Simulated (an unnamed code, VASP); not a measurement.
## Sc6SiO11: VASP beside the unnamed code

One calculation is typed for both programs; each brings its own data sets. How far apart do they land? Of the first pair: The structure shown is frame 53 of the unnamed code's trajectory.

Calculated with the unnamed code; plane waves, with VASP 6.6.1 beside it; r2SCAN.

## Step 1: The starting structure

The cell holds 72 atoms: 24 Sc, 4 Si and 44 O. Its edges and angles: a = 9.748 Å, b = 9.748 Å, c = 9.748 Å, α = 90.0°, β = 90.0°, γ = 90.0°. As first built, before any earlier steps moved the atoms or strained the cell (in the runner's words): 72 atoms (24 Sc, 4 Si, 44 O) placed at random at 3.36 g/cm^3, melted at 4000 K for 10 ps at fixed volume with the Morse and Coulomb pair potential with partial charges (Pedone, Malavasi, Menziani, Cormack and Segre, J. Phys. Chem. B 110, 11780 (2006)). Quenched from 4000 K to 300 K at 20 K/ps and fixed volume, held 10 ps at zero pressure.

## Step 2: unnamed code: dynamics, r2SCAN

The unnamed code runs on its default PAW (the set named soft_2) files.

One frame of this run of dynamics is then solved in both programs, so the motion causes no difference.

input.yaml

```yaml
crystal:
  lattice:
    - [9.74808, 0.0, 0.0]
    - [0.0, 9.74808, 0.0]
    - [0.0, 0.0, 9.74808]
  atoms:
    - { symbol: Sc, position: [0.66878, 0.38071, 0.20351] }
    - { symbol: Sc, position: [0.45256, 0.98312, 0.96229] }
    - { symbol: Sc, position: [0.65712, 0.25767, 0.90897] }
    - { symbol: Sc, position: [0.49325, 0.24755, 0.45711] }
    - { symbol: Sc, position: [0.0397, 0.31456, 0.18139] }
    - { symbol: Sc, position: [0.3072, 0.39302, 0.89873] }
    - { symbol: Sc, position: [0.18589, 0.77987, 0.4447] }
    - { symbol: Sc, position: [0.79714, 0.31703, 0.57862] }
    - { symbol: Sc, position: [0.17715, 0.39765, 0.51534] }
    - { symbol: Sc, position: [0.78183, 0.68849, 0.63337] }
    - { symbol: Sc, position: [0.24952, 0.03601, 0.63246] }
    - { symbol: Sc, position: [0.45162, 0.89775, 0.34148] }
    - { symbol: Sc, position: [0.49751, 0.59618, 0.61895] }
    - { symbol: Sc, position: [0.98247, 0.56309, 0.34854] }
    - { symbol: Sc, position: [0.86262, 0.54398, 0.96392] }
    - { symbol: Sc, position: [0.03998, 0.95185, 0.20477] }
    - { symbol: Sc, position: [0.60609, 0.97576, 0.67748] }
    - { symbol: Sc, position: [0.37202, 0.5216, 0.26834] }
    - { symbol: Sc, position: [0.54722, 0.64467, 0.92713] }
    - { symbol: Sc, position: [0.72066, 0.04146, 0.25848] }
    - { symbol: Sc, position: [0.23724, 0.70448, 0.07329] }
    - { symbol: Sc, position: [0.31728, 0.19708, 0.13198] }
    - { symbol: Sc, position: [0.10758, 0.59391, 0.75644] }
    - { symbol: Sc, position: [0.01993, 0.24029, 0.79935] }
    - { symbol: Si, position: [0.9155, 0.00586, 0.53612] }
    - { symbol: Si, position: [0.09286, 0.9049, 0.86064] }
    - { symbol: Si, position: [0.66154, 0.68489, 0.34263] }
    - { symbol: Si, position: [0.79087, 0.89256, 0.96158] }
    - { symbol: O, position: [0.15946, 0.44283, 0.29658] }
    - { symbol: O, position: [0.92274, 0.89646, 0.85764] }
    - { symbol: O, position: [0.7549, 0.73786, 0.98914] }
    - { symbol: O, position: [0.12862, 0.05453, 0.80952] }
    - { symbol: O, position: [0.85769, 0.33541, 0.88478] }
    - { symbol: O, position: [0.70161, 0.19168, 0.11834] }
    - { symbol: O, position: [0.12703, 0.88337, 0.01855] }
    - { symbol: O, position: [0.12521, 0.13509, 0.22941] }
    - { symbol: O, position: [0.88097, 0.45294, 0.19065] }
    - { symbol: O, position: [0.32478, 0.7288, 0.27633] }
    - { symbol: O, position: [0.40911, 0.79111, 0.9994] }
    - { symbol: O, position: [0.43885, 0.22039, 0.96109] }
    - { symbol: O, position: [0.37737, 0.49149, 0.4902] }
    - { symbol: O, position: [0.68706, 0.49487, 0.61519] }
    - { symbol: O, position: [0.90259, 0.60078, 0.76422] }
    - { symbol: O, position: [0.68566, 0.30333, 0.3968] }
    - { symbol: O, position: [0.9261, 0.15328, 0.62555] }
    - { symbol: O, position: [0.41725, 0.00342, 0.75077] }
    - { symbol: O, position: [0.88662, 0.02458, 0.37742] }
    - { symbol: O, position: [0.06746, 0.93986, 0.53183] }
    - { symbol: O, position: [0.05126, 0.76396, 0.29066] }
    - { symbol: O, position: [0.15514, 0.38948, 0.73681] }
    - { symbol: O, position: [0.64444, 0.46655, 0.99688] }
    - { symbol: O, position: [0.16908, 0.79093, 0.76921] }
    - { symbol: O, position: [0.58556, 0.56081, 0.26421] }
    - { symbol: O, position: [0.56348, 0.72526, 0.47362] }
    - { symbol: O, position: [0.8014, 0.90921, 0.60103] }
    - { symbol: O, position: [0.41134, 0.02066, 0.1764] }
    - { symbol: O, position: [0.97117, 0.38625, 0.47841] }
    - { symbol: O, position: [0.59887, 0.75395, 0.74163] }
    - { symbol: O, position: [0.15016, 0.27669, 0.00233] }
    - { symbol: O, position: [0.32974, 0.90299, 0.49878] }
    - { symbol: O, position: [0.07864, 0.59448, 0.97625] }
    - { symbol: O, position: [0.43196, 0.31138, 0.25626] }
    - { symbol: O, position: [0.57416, 0.04965, 0.43551] }
    - { symbol: O, position: [0.11512, 0.61131, 0.5442] }
    - { symbol: O, position: [0.29088, 0.21413, 0.53363] }
    - { symbol: O, position: [0.63858, 0.21078, 0.69063] }
    - { symbol: O, position: [0.64294, 0.82545, 0.25727] }
    - { symbol: O, position: [0.86361, 0.9658, 0.10053] }
    - { symbol: O, position: [0.80483, 0.6639, 0.40856] }
    - { symbol: O, position: [0.33012, 0.51994, 0.06205] }
    - { symbol: O, position: [0.41273, 0.54871, 0.79648] }
    - { symbol: O, position: [0.66592, 0.98704, 0.90807] }
kpoints:
  mp_grid: { grid: [1, 1, 1] }
hamiltonian:
  xc: r2scan
scf:
  occupations: { method: fixed }
output:
  forces: true
md:
  timestep: 1.0
  n_steps: 160
  ensemble: nve
  temperature: 300
  initial_velocities: maxwell_boltzmann
  seed: 2845
```

Started as:

```
$ dft run input.yaml --threads 4 --pin off --max-ram 8192MiB --backend cpu --events-out ev --progress --plain --runs-dir out
```

Numbers of over 12 decimals in the logs are rounded to 6 here.

The log of the run:

```text
Warning: md: disabling space-group detection — thermal motion breaks the input geometry's symmetry, so no spatial operation reduces the k-mesh or symmetrises the density; time reversal is kept, so that k and −k are solved as one point where they differ and the mesh holds both, and exact exchange and, on two spinor components, a DFT+U term hold to it where the run has them: on two components no moment then forms, and  [...]
Engine: dft, aarch64-unknown-linux-gnu
Pseudopotentials: kind: paw
Pseudopotential: Sc, paw, valence charge 11, recommended cutoff 500 eV (meta_gga), Sc.paw
Pseudopotential: Si, paw, valence charge 4, recommended cutoff 500 eV (meta_gga), Si.paw
Pseudopotential: O, paw, valence charge 6, recommended cutoff 500 eV (meta_gga), O.paw
Functional definition: r2SCAN
  parameter k0 = 0.174
  parameter k1 = 0.065
  parameter a1 = 4.9479
  exchange = r2scan_x(k0 = k0, k1 = k1, a1 = a1)
  correlation = r2scan_c
Crystal: 72 atoms, lattice volume = 926.312 Å³
Basis set: ecut = 500 eV, 23583 PW (Γ), exchange–correlation on 288×288×288 points (64 copies of the dense FFT grid, shifted against one another)
Bands: 344, of which v1, the nominal top of the filled ones, is band 272 counted from 1 (271 counted from 0)
Symmetry: 1 space group operations
k-points: 1
Non-local potential: Sc, projectors of the file, l = 0: 3, l = 1: 2, l = 2: 3, l = 3: 1
Non-local potential: Si, projectors of the file, l = 0: 2, l = 1: 2, l = 2: 2
Non-local potential: O, projectors of the file, l = 0: 2, l = 1: 2, l = 2: 1
PAW form: soft (Blöchl's): semilocal exchange-correlation on the pseudo side does not see the compensation charge
PAW frozen core: Sc, regenerated for the run's functional (the file was generated under x = pbe(κ = 0.804, μ = 0.219515), c = pbe(β = 0.066725))
PAW frozen core: Si, regenerated for the run's functional (the file was generated under x = pbe(κ = 0.804, μ = 0.219515), c = pbe(β = 0.066725))
PAW frozen core: O, regenerated for the run's functional (the file was generated under x = pbe(κ = 0.804, μ = 0.219515), c = pbe(β = 0.066725))
PAW one-centre angular grid: Sc, 590 points (default); XC on 160 Gauss nodes
PAW one-centre angular grid: Si, 302 points (default); XC on 160 Gauss nodes
PAW one-centre angular grid: O, 302 points (default); XC on 160 Gauss nodes
Initial density: superposition of atomic densities (neutral atoms: chi_scale 0, normalization atom), corrected by the library's trained network
Initial wavefunctions: pseudopotential atomic-orbital guess
Functional: x = r2scan, c = r2scan; τ floored in thin density (d = 2e-4 eV/Å³)
SCF iter   1: F=—  HF=-79083.954525 eV  |F-HF|=—  |Δ(HF+E_count)|=         —  Δρ=1.61e-2  dr2=2.87e0  dr2_τ=4.01e0  ethr=1.77e-3  ⟨swp⟩=4.0  Hψ=979  notcnv=0  defer=69
preconditioner: auto → Resta (q_TF=auto, 2.497 Å⁻¹)  ε∞=3.3  [insulator: Δε(μ)=4.089 eV  Ē_g=17.830 eV  n_scr=250 (ndim 8)  ℏωp=27.2 eV  f_vac=0.056  ε∞_Penn≈3.3]
SCF iter   2: F=—  HF=-79085.217974 eV  |F-HF|=—  |Δ(HF+E_count)|=    1.26e0  Δρ=7.33e-3  dr2=2.06e-1  dr2_τ=1.13e-1  ethr=5.27e-4  ⟨swp⟩=2.0  Hψ=534  notcnv=0  defer=70
SCF iter   3: F=—  HF=-79085.197798 eV  |F-HF|=—  |Δ(HF+E_count)|=   2.02e-2  Δρ=2.97e-3  dr2=5.19e-2  dr2_τ=5.09e-3  ethr=3.78e-5  ⟨swp⟩=2.0  Hψ=438  notcnv=0  defer=70
SCF iter   4: F=—  HF=-79085.195359 eV  |F-HF|=—  |Δ(HF+E_count)|=   2.44e-3  Δρ=1.56e-3  dr2=1.54e-2  dr2_τ=1.55e-3  ethr=9.53e-6  ⟨swp⟩=3.0  Hψ=413  notcnv=0  defer=70
SCF iter   5: F=—  HF=-79085.193152 eV  |F-HF|=—  |Δ(HF+E_count)|=   2.21e-3  Δρ=4.16e-4  dr2=9.46e-4  dr2_τ=1.92e-4  ethr=2.83e-6  ⟨swp⟩=2.0  Hψ=453  notcnv=0  defer=70
SCF iter   6: F=—  HF=-79085.193152 eV  |F-HF|=—  |Δ(HF+E_count)|=   9.50e-7  Δρ=9.58e-5  dr2=7.57e-5  dr2_τ=9.66e-6  ethr=1.74e-7  ⟨swp⟩=2.0  Hψ=410  notcnv=0  defer=70
SCF iter   7: F=—  HF=-79085.193223 eV  |F-HF|=—  |Δ(HF+E_count)|=   7.12e-5  Δρ=4.58e-5  dr2=1.87e-5  dr2_τ=2.40e-6  ethr=1.39e-8  ⟨swp⟩=2.0  Hψ=452  notcnv=0  defer=69
SCF iter   8: F=—  HF=-79085.194947 eV  |F-HF|=—  |Δ(HF+E_count)|=   1.72e-3  Δρ=1.16e-5  dr2=1.17e-6  dr2_τ=1.65e-7  ethr=3.43e-9  ⟨swp⟩=2.0  Hψ=519  notcnv=0  defer=69
SCF iter   9: F=—  HF=-79085.194947 eV  |F-HF|=—  |Δ(HF+E_count)|=   1.44e-7  Δρ=6.06e-6  dr2=2.92e-7  dr2_τ=4.24e-8  ethr=2.14e-10  ⟨swp⟩=2.0  Hψ=452  notcnv=0  defer=69
SCF iter  10: F=-79085.194947 eV  HF=-79085.194947 eV  |F-HF|=1.38e-9  |Δ(HF+E_count)|=   4.01e-8  Δρ=1.92e-6  dr2=3.24e-8  dr2_τ=4.43e-9  ethr=1.32e-11  ⟨swp⟩=2.0  Hψ=1038  notcnv=0
[...]
md step   149: t =   149.00 fs  T =   351.4 K  F+E_penalty+E_count = -79085.66775491 eV  E_kin = 3.224716 eV  conserved = -79082.44303876 eV  (3 SCF iters)
md step   150: t =   150.00 fs  T =   350.5 K  F+E_penalty+E_count = -79085.65969361 eV  E_kin = 3.216553 eV  conserved = -79082.44314096 eV  (8 SCF iters)
md step   151: t =   151.00 fs  T =   350.2 K  F+E_penalty+E_count = -79085.65693364 eV  E_kin = 3.213658 eV  conserved = -79082.44327557 eV  (4 SCF iters)
md step   152: t =   152.00 fs  T =   350.2 K  F+E_penalty+E_count = -79085.65737503 eV  E_kin = 3.213953 eV  conserved = -79082.44342215 eV  (3 SCF iters)
md step   153: t =   153.00 fs  T =   350.3 K  F+E_penalty+E_count = -79085.65869089 eV  E_kin = 3.215131 eV  conserved = -79082.44355958 eV  (3 SCF iters)
md step   154: t =   154.00 fs  T =   350.3 K  F+E_penalty+E_count = -79085.65863984 eV  E_kin = 3.214967 eV  conserved = -79082.44367237 eV  (3 SCF iters)
md step   155: t =   155.00 fs  T =   349.9 K  F+E_penalty+E_count = -79085.65534200 eV  E_kin = 3.211595 eV  conserved = -79082.44374737 eV  (3 SCF iters)
md step   156: t =   156.00 fs  T =   349.1 K  F+E_penalty+E_count = -79085.64752729 eV  E_kin = 3.203759 eV  conserved = -79082.44376844 eV  (3 SCF iters)
md step   157: t =   157.00 fs  T =   347.7 K  F+E_penalty+E_count = -79085.63473506 eV  E_kin = 3.191008 eV  conserved = -79082.44372714 eV  (2 SCF iters)
md step   158: t =   158.00 fs  T =   345.8 K  F+E_penalty+E_count = -79085.61741462 eV  E_kin = 3.173785 eV  conserved = -79082.44362926 eV  (4 SCF iters)
md step   159: t =   159.00 fs  T =   343.6 K  F+E_penalty+E_count = -79085.59687224 eV  E_kin = 3.153380 eV  conserved = -79082.44349244 eV  (3 SCF iters)
[...]
md step   160: t =   160.00 fs  T =   341.2 K  F+E_penalty+E_count = -79085.57504096 eV  E_kin = 3.131702 eV  conserved = -79082.44333895 eV  (8 SCF iters)
iter 1 solved again at ethr=8.29e-12 eV; its pass at ethr=3.10e-3 eV (dr2=4.51e-8 eV) is discarded
SCF iter   1: F=—  HF=-79085.575041 eV  |F-HF|=—  |Δ(HF+E_count)|=         —  Δρ=2.37e-6  dr2=4.50e-8  dr2_τ=5.93e-9  ethr=8.29e-12  ⟨swp⟩=1.0  Hψ=819  notcnv=0  defer=66
preconditioner: auto → Resta (q_TF=auto, 2.497 Å⁻¹)  ε∞=3.4  [insulator: Δε(μ)=4.057 eV  Ē_g=17.454 eV  n_scr=250 (ndim 8)  ℏωp=27.0 eV  f_vac=0.062  ε∞_Penn≈3.4]
SCF iter   2: F=-79085.575041 eV  HF=-79085.575041 eV  |F-HF|=9.90e-10  |Δ(HF+E_count)|=   6.24e-9  Δρ=7.60e-7  dr2=5.63e-9  dr2_τ=1.94e-9  ethr=8.27e-12  ⟨swp⟩=3.0  Hψ=796  notcnv=0
SCF 162 converged in 2 iterations: F = -79085.575041 eV  dr2 = 5.63e-9
SCF converged after 2 iterations
Free energy (F): -79085.575041 eV
Harris-Foulkes:  -79085.575041 eV  (|F-HF|=9.90e-10)
Internal energy: -79085.575041 eV  (E = F + TS)
E sigma→0 (E₀):  -79085.575041 eV
Fermi energy:    6.481552 eV
--- Per-component energies (eV) ---
  E_band       = -4863.527637
  E_kinetic    = 14279.832634
  E_local      = -37978.357956  (includes V_loc(G=0)·N_el)
  E_nonlocal   = 4034.485886
  E_hartree    = 13558.199761
  E_xc         = -5908.359802
  E_vxc        = -8357.141219  (∫ρ·V_xc dr)
  E_paw        = -32226.702130  (= ΣΔE_a)
  E_vpaw       = -4504.129081  (= ΣTr[D̂ρ^β])
  E_aug_tail   = 0.045288  (compensation charges beyond the density's cutoff)
  E_vtau       = 545.337199  (kinetic-family band-sum trace: ∫τ·v_τ [+ j·A + Jᵃ·Aᵃ] dr)
  E_ewald      = -34837.283786
  E_core_change = -7.434937  (= ΣΔE_core)
  E_smearing   = -0.000000  (= −TS)
  E_closure    = 0.000000  (closes the sum)
  Σ components = -79085.575041   (vs F -79085.575041, Δ=0.00e0)
--- Forces (eV/Å), atoms counted from 1 ---
  atom   1  Sc    -0.18036894     0.19665152     1.05105914
  atom   2  Sc    -0.75678508    -1.13030794     0.44359714
  atom   3  Sc    -0.03451150     0.34812550    -0.24149661
  atom   4  Sc     0.69225829    -0.10350317    -0.52702996
  atom   5  Sc     0.97640242     0.75719639     0.65202373
  atom   6  Sc    -0.01481110    -0.58497788     0.94769834
  atom   7  Sc    -0.86794049     0.53288283     0.27464268
  atom   8  Sc    -0.71504278    -0.74949167     0.64231845
  atom   9  Sc    -1.56656601    -0.25167359    -0.14194983
  atom  10  Sc     0.45912142    -0.54445829     0.06011083
  atom  11  Sc     0.38772448    -0.28015902     0.75822280
  atom  12  Sc    -0.90769841     0.26047040     0.25962028
  atom  13  Sc    -0.12364329    -0.46758829    -1.64831446
  atom  14  Sc     1.05900102    -0.24306486    -0.00657586
  atom  15  Sc     0.38967388     0.65613316    -1.20756321
  atom  16  Sc    -0.16374114     0.38364469    -0.36825353
  atom  17  Sc     0.04159158     0.22783931    -0.20017282
  atom  18  Sc    -0.32211517     0.17812089     0.27219966
  atom  19  Sc    -0.78003616     0.88700116    -0.10947946
  atom  20  Sc     0.02608979    -0.06059322    -0.29558062
  atom  21  Sc     0.46466608     0.49494707    -0.79399609
  atom  22  Sc    -1.87979127     1.39461200     0.33911921
  atom  23  Sc    -0.49748313    -1.44439768    -0.16955518
  atom  24  Sc     1.66254363    -0.95891691    -0.44570467
[...]
atom  65  O      0.13107778     0.46392776    -1.01925684
  atom  66  O     -0.19365079    -0.47336393     0.29232674
  atom  67  O      0.12184856     0.49669573    -0.01916805
  atom  68  O     -0.73665762     0.01750990    -1.24236632
  atom  69  O     -0.37246787     1.28739950     0.02335159
  atom  70  O     -0.23636387    -1.26130020     0.21697609
  atom  71  O      0.23689129     0.11053275    -0.47001721
  atom  72  O     -1.04426834     1.22505347    -0.85929324
  max |Σ_I F_I| component: 7.21e-5 eV/Å
--- MD trajectory: 160 steps, t = 0.0 → 160.0 fs ---
  final state: T = 341.2 K   F+E_penalty+E_count = -79085.57504096 eV   E_kin = 3.131702 eV
  conserved energy: peak-to-peak 4.182e-3 eV (5.808e-5 eV/atom) over 160.0 fs
```

The job ended after 29 min (4 threads of Arm Neoverse V2, shared host; peak memory 2.6 GiB).

(Continued in part 2 of 3.)

[Lines on the potential files, build, host, timing and source positions are cut from VASP's logs without a mark.]

[Logs are printed without paths, hosts, clocks, repeated set-up lines and the standing remarks that a program may print on its own settings, such as how far it seeks lower states.]

[Hosts, paths, dates, database ids (printed as entryN), source tags and the programs' standing remarks are cut or masked in the printed files.]

[VASP runs that did not converge can be left out without a line of their own.]
